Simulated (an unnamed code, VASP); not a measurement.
# H18C11O9 (amorphous polycarbonate of ethylene at 300 K): VASP beside the unnamed code

Wanted: the spread between two codes on one cell, functional and k mesh. Of the first pair: The structure shown is the start of the unnamed-code relaxation below; VASP solves that cell, so the two are compared at the walk's first step.

Method: plane waves, with VASP 6.6.1 beside it; LDA, in the unnamed code.

## (1) Set-up

The cell holds 152 atoms: 44 C, 36 O and 72 H. Its edges and angles: a = 10.847 Å, b = 10.644 Å, c = 11.170 Å, α = 88.8°, β = 91.8°, γ = 88.8°. As first built, before any earlier steps moved the atoms or strained the cell (in the runner's words): 4 polycarbonate of ethylene chains of 3 units placed at random, at 1.28 g/cm^3; overlaps pushed apart, then 20 ps at 800 K with MMFF94 bonds, angles, torsions, charges and radii (Halgren, J. Comput. Chem. 17, 490 (1996)) in harmonic and 12-6 forms; charges of ions scaled by 0.8. Snapshot after 30 ps at 300 K and fixed volume.

## (2) the unnamed code: relaxation, LDA

The unnamed code runs on its default PAW (the set named soft_2) files.

The two programs are compared at the cell with which this relaxation starts, whose forces are those of its first step.

input.yaml

```yaml
crystal:
  lattice:
    - [10.84482, 0.10904, -0.17424]
    - [0.10904, 10.64308, 0.11858]
    - [-0.17424, 0.11858, 11.1678]
  atoms:
    - { symbol: C, position: [0.08624, 0.53586, 0.86845] }
    - { symbol: O, position: [0.09077, 0.46303, 0.76487] }
    - { symbol: C, position: [0.01524, 0.36864, 0.76096] }
    - { symbol: O, position: [0.94679, 0.33693, 0.83762] }
    - { symbol: O, position: [0.02753, 0.31454, 0.65758] }
    - { symbol: C, position: [0.94003, 0.22327, 0.62848] }
    - { symbol: C, position: [0.96487, 0.18097, 0.50732] }
    - { symbol: O, position: [0.0791, 0.11473, 0.51098] }
    - { symbol: C, position: [0.09851, 0.04646, 0.4169] }
    - { symbol: O, position: [0.02889, 0.03471, 0.33312] }
    - { symbol: O, position: [0.20782, 0.9907, 0.4316] }
    - { symbol: C, position: [0.2468, 0.92378, 0.33144] }
    - { symbol: C, position: [0.27929, 0.00842, 0.23129] }
    - { symbol: O, position: [0.38758, 0.07381, 0.25789] }
    - { symbol: C, position: [0.37342, 0.18902, 0.29595] }
    - { symbol: O, position: [0.27735, 0.24187, 0.31374] }
    - { symbol: O, position: [0.48382, 0.23512, 0.30998] }
    - { symbol: C, position: [0.49272, 0.35881, 0.35384] }
    - { symbol: C, position: [0.61005, 0.36683, 0.42514] }
    - { symbol: C, position: [0.72203, 0.37463, 0.35109] }
    - { symbol: H, position: [0.00419, 0.59725, 0.86219] }
    - { symbol: H, position: [0.0842, 0.47665, 0.94931] }
    - { symbol: H, position: [0.16854, 0.59233, 0.86888] }
    - { symbol: H, position: [0.94623, 0.14569, 0.6945] }
    - { symbol: H, position: [0.84736, 0.26556, 0.63029] }
    - { symbol: H, position: [0.97075, 0.26144, 0.44519] }
    - { symbol: H, position: [0.89034, 0.12211, 0.47378] }
    - { symbol: H, position: [0.17351, 0.8624, 0.29967] }
    - { symbol: H, position: [0.32733, 0.86852, 0.36343] }
    - { symbol: H, position: [0.20374, 0.07394, 0.20727] }
[... 116 atom lines left out ...]
    - { symbol: H, position: [0.97618, 0.02992, 0.891] }
    - { symbol: H, position: [0.11375, 0.801, 0.80228] }
    - { symbol: H, position: [0.00494, 0.89272, 0.71978] }
    - { symbol: H, position: [0.25368, 0.98379, 0.81952] }
    - { symbol: H, position: [0.21636, 0.95422, 0.66767] }
    - { symbol: H, position: [0.14438, 0.07937, 0.7389] }
kpoints:
  mp_grid: { grid: [1, 1, 1] }
hamiltonian:
  xc: lda
scf:
  occupations: { method: fixed }
output:
  forces: true
  eigenvalues: true
  stress: true
relax:
  f_tol: 0.05
  max_steps: 70
```

The run is started by

```bash
dft run input.yaml --threads 4 --pin off --max-ram 8192MiB --backend cpu --events-out ev --progress --plain --runs-dir out
```

Numbers of over 12 decimals in the logs are rounded to 6 here.

The program printed:

```text
Warning: output.stress: scf.convergence.dr2_threshold = 1e-7 eV (the SCF's general default) is looser than the 1.08e-8 eV advised for a printed stress (1e-10 eV for each atom of the cell: 152, of which 108 are counted). What an SCF threshold leaves in a stress goes as its square root, and in the free energy as the threshold itself, and one threshold admits the most on a small cell: [figures from the program's tests c [...]
Engine: dft, x86_64-unknown-linux-gnu
Pseudopotentials: kind: paw
Pseudopotential: C, paw, valence charge 4, recommended cutoff 420 eV (normal), C.paw
Pseudopotential: O, paw, valence charge 6, recommended cutoff 420 eV (normal), O.paw
Pseudopotential: H, paw, valence charge 1, recommended cutoff 420 eV (normal), H.paw
Functional definition: SPW92
  exchange = slater_x
  correlation = pw_c
Crystal: 152 atoms, lattice volume = 1288.400 Å³
Basis set: ecut = 420 eV, 25181 PW (Γ)
Bands: 384, of which v1, the nominal top of the filled ones, is band 232 counted from 1 (231 counted from 0)
Symmetry: 1 space group operations
Space group: P1 (ITA 1), of the structure as read, at distance tolerance 1.1e-4 Å
k-points: 1
Non-local potential: C, projectors of the file, l = 0: 2, l = 1: 2, l = 2: 1
Non-local potential: O, projectors of the file, l = 0: 2, l = 1: 2, l = 2: 1
Non-local potential: H, projectors of the file, l = 0: 2, l = 1: 1
PAW form: soft (Blöchl's): semilocal exchange-correlation on the pseudo side does not see the compensation charge
PAW frozen core: C, regenerated for the run's functional, and the local potential with it (the file was generated under x = pbe(κ = 0.804, μ = 0.219515), c = pbe(β = 0.066725))
PAW frozen core: O, regenerated for the run's functional, and the local potential with it (the file was generated under x = pbe(κ = 0.804, μ = 0.219515), c = pbe(β = 0.066725))
PAW one-centre angular grid: C, 110 points (default); XC on 64 Gauss nodes
PAW one-centre angular grid: O, 110 points (default); XC on 64 Gauss nodes
PAW one-centre angular grid: H, 110 points (default); XC on 64 Gauss nodes
Initial density: superposition of atomic densities (neutral atoms: chi_scale 0, normalization atom), corrected by the library's trained network
Initial wavefunctions: pseudopotential atomic-orbital guess
Functional: x = slater, c = lda
SCF iter   1: F=—  HF=-31789.861484 eV  |F-HF|=—  |Δ(HF+E_count)|=         —  Δρ=1.23e-2  dr2=1.47e0  ethr=1.77e-3  ⟨swp⟩=5.0  Hψ=1337  notcnv=0  defer=148
preconditioner: auto → Resta (q_TF=auto, 2.301 Å⁻¹)  ε∞=2.6  [insulator: Δε(μ)=5.864 eV  Ē_g=17.523 eV  n_scr=252 (ndim 8)  ℏωp=22.3 eV  f_vac=0.160  ε∞_Penn≈2.6]
SCF iter   2: F=—  HF=-31789.444730 eV  |F-HF|=—  |Δ(HF+E_count)|=   4.17e-1  Δρ=5.40e-3  dr2=2.78e-1  ethr=3.16e-4  ⟨swp⟩=2.0  Hψ=642  notcnv=0  defer=149
SCF iter   3: F=—  HF=-31789.361575 eV  |F-HF|=—  |Δ(HF+E_count)|=   8.32e-2  Δρ=2.47e-3  dr2=6.96e-2  ethr=6.00e-5  ⟨swp⟩=2.0  Hψ=451  notcnv=0  defer=150
SCF iter   4: F=—  HF=-31789.343932 eV  |F-HF|=—  |Δ(HF+E_count)|=   1.76e-2  Δρ=6.84e-4  dr2=5.74e-3  ethr=1.50e-5  ⟨swp⟩=2.0  Hψ=453  notcnv=0  defer=150
SCF iter   5: F=—  HF=-31789.342625 eV  |F-HF|=—  |Δ(HF+E_count)|=   1.31e-3  Δρ=3.12e-4  dr2=1.05e-3  ethr=1.24e-6  ⟨swp⟩=2.0  Hψ=591  notcnv=0  defer=150
SCF iter   6: F=—  HF=-31789.342652 eV  |F-HF|=—  |Δ(HF+E_count)|=   2.73e-5  Δρ=8.93e-5  dr2=1.23e-4  ethr=2.27e-7  ⟨swp⟩=2.0  Hψ=441  notcnv=0  defer=150
SCF iter   7: F=-31789.342666 eV  HF=-31789.342665 eV  |F-HF|=1.44e-6  |Δ(HF+E_count)|=   1.29e-5  Δρ=2.66e-5  dr2=9.72e-6  ethr=1.35e-8  ⟨swp⟩=14.0  Hψ=2664  notcnv=0
SCF 1 converged in 7 iterations: F = -31789.342666 eV  dr2 = 9.72e-6
  greatest PAW one-centre occupation: 0.874 electrons in one spin orbital (limit 2), on the O atom at site 47 (counted from 0), in its partial waves of l = 0
[...]
- { symbol: O, position: [0.420602, 0.754533, 0.184989] }
    - { symbol: C, position: [0.508282, 0.706501, 0.258997] }
    - { symbol: O, position: [0.572691, 0.616004, 0.239783] }
    - { symbol: O, position: [0.512453, 0.773359, 0.357839] }
    - { symbol: C, position: [0.607562, 0.732666, 0.442135] }
    - { symbol: C, position: [0.734071, 0.762868, 0.401758] }
    - { symbol: O, position: [0.764902, 0.888237, 0.428841] }
    - { symbol: C, position: [0.728433, 0.982145, 0.354225] }
    - { symbol: O, position: [0.734761, 0.089817, 0.384719] }
    - { symbol: O, position: [0.689591, 0.943655, 0.248451] }
    - { symbol: C, position: [0.660582, 0.042684, 0.161883] }
    - { symbol: C, position: [0.584904, 0.989988, 0.061696] }
    - { symbol: C, position: [0.643933, 0.876198, 0.00749906] }
    - { symbol: H, position: [0.395305, 0.826429, 0.577536] }
    - { symbol: H, position: [0.399562, 0.661502, 0.541148] }
    - { symbol: H, position: [0.258132, 0.751843, 0.519347] }
    - { symbol: H, position: [0.400421, 0.862795, 0.969020] }
    - { symbol: H, position: [0.252725, 0.814307, 0.026573] }
    - { symbol: H, position: [0.496333, 0.658571, 0.044140] }
    - { symbol: H, position: [0.348766, 0.606980, 0.089166] }
    - { symbol: H, position: [0.588142, 0.785185, 0.523729] }
    - { symbol: H, position: [0.600610, 0.630498, 0.458905] }
    - { symbol: H, position: [0.801787, 0.702374, 0.452326] }
    - { symbol: H, position: [0.743579, 0.745375, 0.305565] }
    - { symbol: H, position: [0.748299, 0.079006, 0.129824] }
    - { symbol: H, position: [0.612958, 0.119154, 0.207785] }
    - { symbol: H, position: [0.572015, 0.066172, -0.00662988] }
    - { symbol: H, position: [0.492836, 0.968816, 0.095543] }
    - { symbol: H, position: [0.654809, 0.796882, 0.072484] }
    - { symbol: H, position: [0.737083, 0.896798, 0.977005] }
    - { symbol: H, position: [0.589927, 0.844504, 0.928964] }
    - { symbol: C, position: [0.720866, 0.937642, 0.715212] }
    - { symbol: O, position: [0.640060, 0.041534, 0.732902] }
    - { symbol: C, position: [0.546756, 0.051678, 0.654200] }
    - { symbol: O, position: [0.527580, 0.984202, 0.570209] }
    - { symbol: O, position: [0.477203, 0.150765, 0.681632] }
    - { symbol: C, position: [0.378134, 0.177694, 0.598099] }
    - { symbol: C, position: [0.315043, 0.296071, 0.632905] }
    - { symbol: O, position: [0.393844, 0.399802, 0.612374] }
    - { symbol: C, position: [0.446104, 0.450389, 0.707779] }
    - { symbol: O, position: [0.420615, 0.432051, 0.810787] }
    - { symbol: O, position: [0.532614, 0.527837, 0.669882] }
    - { symbol: C, position: [0.607731, 0.582270, 0.760713] }
    - { symbol: C, position: [0.725764, 0.509430, 0.781883] }
    - { symbol: O, position: [0.794453, 0.499143, 0.675673] }
    - { symbol: C, position: [0.868024, 0.594943, 0.652941] }
    - { symbol: O, position: [0.877094, 0.688678, 0.711420] }
    - { symbol: O, position: [0.928813, 0.569629, 0.555292] }
    - { symbol: C, position: [0.021731, 0.657733, 0.525429] }
    - { symbol: C, position: [0.073979, 0.616981, 0.409657] }
    - { symbol: C, position: [0.144568, 0.493622, 0.420365] }
    - { symbol: H, position: [0.671162, 0.849412, 0.728285] }
    - { symbol: H, position: [0.757337, 0.940830, 0.624206] }
    - { symbol: H, position: [0.794657, 0.941678, 0.784450] }
    - { symbol: H, position: [0.415594, 0.186423, 0.507782] }
    - { symbol: H, position: [0.311970, 0.100382, 0.596510] }
    - { symbol: H, position: [0.290180, 0.294144, 0.727913] }
[...]
- { symbol: C, position: [0.953069, 0.160364, 0.099769] }
    - { symbol: O, position: [0.078894, 0.161945, 0.068860] }
    - { symbol: C, position: [0.135134, 0.269769, 0.080296] }
    - { symbol: O, position: [0.092434, 0.365966, 0.118810] }
    - { symbol: O, position: [0.248849, 0.253982, 0.041249] }
    - { symbol: C, position: [0.325970, 0.358864, 0.053479] }
    - { symbol: C, position: [0.454087, 0.310637, 0.033851] }
    - { symbol: O, position: [0.531083, 0.415501, 0.049328] }
    - { symbol: C, position: [0.650602, 0.387990, 0.047378] }
    - { symbol: O, position: [0.694908, 0.284302, 0.034605] }
    - { symbol: O, position: [0.712697, 0.492701, 0.061680] }
    - { symbol: C, position: [0.842685, 0.473178, 0.076789] }
    - { symbol: C, position: [0.897627, 0.591207, 0.119511] }
    - { symbol: O, position: [0.879357, 0.688550, 0.030956] }
    - { symbol: C, position: [0.970917, 0.768339, 0.019325] }
    - { symbol: O, position: [0.070555, 0.760567, 0.071320] }
    - { symbol: O, position: [0.933584, 0.857447, 0.941313] }
    - { symbol: C, position: [0.023961, 0.943671, 0.903048] }
    - { symbol: C, position: [0.078884, 0.902015, 0.788706] }
    - { symbol: C, position: [0.182076, 0.986542, 0.753745] }
[...]
- { symbol: H, position: [0.852434, 0.621977, 0.201672] }
    - { symbol: H, position: [0.094928, 0.953291, 0.975121] }
    - { symbol: H, position: [0.975039, 0.035408, 0.891463] }
    - { symbol: H, position: [0.112896, 0.803912, 0.801072] }
    - { symbol: H, position: [0.00591997, 0.899644, 0.717459] }
    - { symbol: H, position: [0.256772, 0.986820, 0.823159] }
    - { symbol: H, position: [0.222106, 0.957245, 0.669033] }
    - { symbol: H, position: [0.149410, 0.084726, 0.739304] }
```

The job ended after 62 s (4 threads of Intel Xeon Platinum 8375C at 2.90GHz (Ice Lake), shared host; peak memory 1.6 GiB).

In the SCF lines HF is the Harris–Foulkes energy and dr2 the Hartree energy of the density residual, in eV; the loop may stop once dr2 is under the threshold and the program's other checks hold. Hψ counts applications of the Hamiltonian.

## (3) VASP: single point, LDA, start cell, pair 1

The same cell, functional (in two slightly different forms) and mesh now go to VASP, with its own data sets.

Lines of VASP's logs that name or quote its potential files are left out.

INCAR

```
SYSTEM = H18C11O9
PREC = Accurate
ENCUT = 520
EDIFF = 1E-06
NELM = 120
ISMEAR = 0
SIGMA = 0.01
LREAL = Auto
ALGO = Normal
GGA = CA
NBANDS = 338
LORBIT = 11
LWAVE = .FALSE.
LCHARG = .FALSE.
ISIF = 2
LASPH = .TRUE.
GGA_COMPAT = .FALSE.
EFERMI = MIDGAP
```

POSCAR

```
H18C11O9
1.0
   10.8448200000      0.1090400000     -0.1742400000
    0.1090400000     10.6430800000      0.1185800000
   -0.1742400000      0.1185800000     11.1678000000
C O H
44 36 72
Direct
    0.0862428829      0.5358613469      0.8684507711
    0.0152416231      0.3686436156      0.7609593600
    0.9400304196      0.2232694081      0.6284779109
    0.9648719967      0.1809656813      0.5073210826
    0.0985054764      0.0464642737      0.4168998246
    0.2468017899      0.9237820748      0.3314404507
    0.2792929024      0.0084204859      0.2312868689
    0.3734184491      0.1890231287      0.2959535511
    0.4927171272      0.3588074026      0.3538390417
    0.6100495798      0.3668267925      0.4251416320
    0.7220335378      0.3746319129      0.3510882422
    0.3441018178      0.7392486356      0.5827017136
    0.3634705691      0.7587859400      0.7880562219
    0.3417201999      0.7815960781      0.9929941139
    0.4067305499      0.6907776765      0.0771464670
    0.5074463726      0.7061456151      0.2597720866
    0.6051361689      0.7327378590      0.4412911111
    0.7308896902      0.7622705996      0.4022332216
    0.7288640176      0.9801526554      0.3574088688
    0.6624907793      0.0420902187      0.1669121345
    0.5872264216      0.9910558043      0.0673184454
    0.6448712466      0.8790107139      0.0118223173
    0.7149721372      0.9321470858      0.7161699479
    0.5446587154      0.0475975382      0.6537865308
    0.3789938266      0.1744140662      0.5976695378
    0.3176760002      0.2921678138      0.6324438660
    0.4480411390      0.4447885460      0.7060677718
    0.6049971377      0.5797723494      0.7570215527
    0.7243755772      0.5121032898      0.7780216329
    0.8661895494      0.5973183256      0.6514080535
[... 116 atom lines left out ...]
    0.9761790662      0.0299163694      0.8910028795
    0.1137547009      0.8009957121      0.8022832203
    0.0049399391      0.8927217857      0.7197838236
    0.2536806314      0.9837903969      0.8195207156
    0.2163601956      0.9542195800      0.6676737802
    0.1443814471      0.0793697249      0.7388962339
```

KPOINTS

```
Automatic mesh
0
Gamma
1 1 1
0 0 0
```

The projector-augmented-wave data sets are C, O and H (LDA family, release 64).

The run is started by

```bash
export OMP_NUM_THREADS=3
mpirun -np 1 vasp_gam
```

The program printed:

```text
[banner, memory and clock lines left out]
running    1 mpi-ranks, on    1 nodes
[...]
Offloading initialized ...    1 GPUs detected
[...]
LDA part: xc-table for (Slater(with rela. corr.)+CA(PZ))
 , standard interpolation
 POSCAR, INCAR and KPOINTS ok, starting setup
[...]
entering main loop
       N       E                     dE             d eps       ncg     rms          rms(c)
DAV:   1     0.352226951614E+04    0.35223E+04   -0.26508E+05   684   0.133E+03
DAV:   2    -0.700888662879E+03   -0.42232E+04   -0.40019E+04   838   0.329E+02
DAV:   3    -0.104993684087E+04   -0.34905E+03   -0.34572E+03   840   0.963E+01
DAV:   4    -0.105711965581E+04   -0.71828E+01   -0.71561E+01   832   0.150E+01
[...]
DAV:  16    -0.974660410886E+03    0.21931E-04   -0.24171E-05   848   0.262E-02    0.701E-03
DAV:  17    -0.974660407701E+03    0.31852E-05   -0.29477E-05   832   0.170E-02    0.495E-03
DAV:  18    -0.974660407432E+03    0.26933E-06   -0.59614E-06   824   0.609E-03
   1 F= -.97466041E+03 E0= -.97466041E+03  d E =0.000000E+00
```

OUTCAR, selected parts (step 3):

```text
  FREE ENERGIE OF THE ION-ELECTRON SYSTEM (eV)
  ---------------------------------------------------
  free  energy   TOTEN  =      -974.6604074317 eV

  energy  without entropy=     -974.6604074317  energy(sigma->0) =     -974.66040743
```

The run ends at a pressure of 5.30 GPa, with forces up to 1.8 eV/Å.

[end of part 1 of 2]

[Lines on the potential files, build, host, timing and source positions are cut from VASP's logs without a mark.]

[Logs are printed without paths, hosts, clocks, repeated set-up lines and the standing remarks that a program may print on its own settings, such as how far it seeks lower states.]

[Hosts, paths, dates, database ids (printed as entryN), source tags and the programs' standing remarks are cut or masked in the printed files.]

[VASP runs that did not converge can be left out without a line of their own.]

[The MMFF94 radii named for the starting cell were scaled by 0.96; in molecules described by MMFF94, hydrogen bound to N, O or S took a small fixed 12-6 site in their place.]
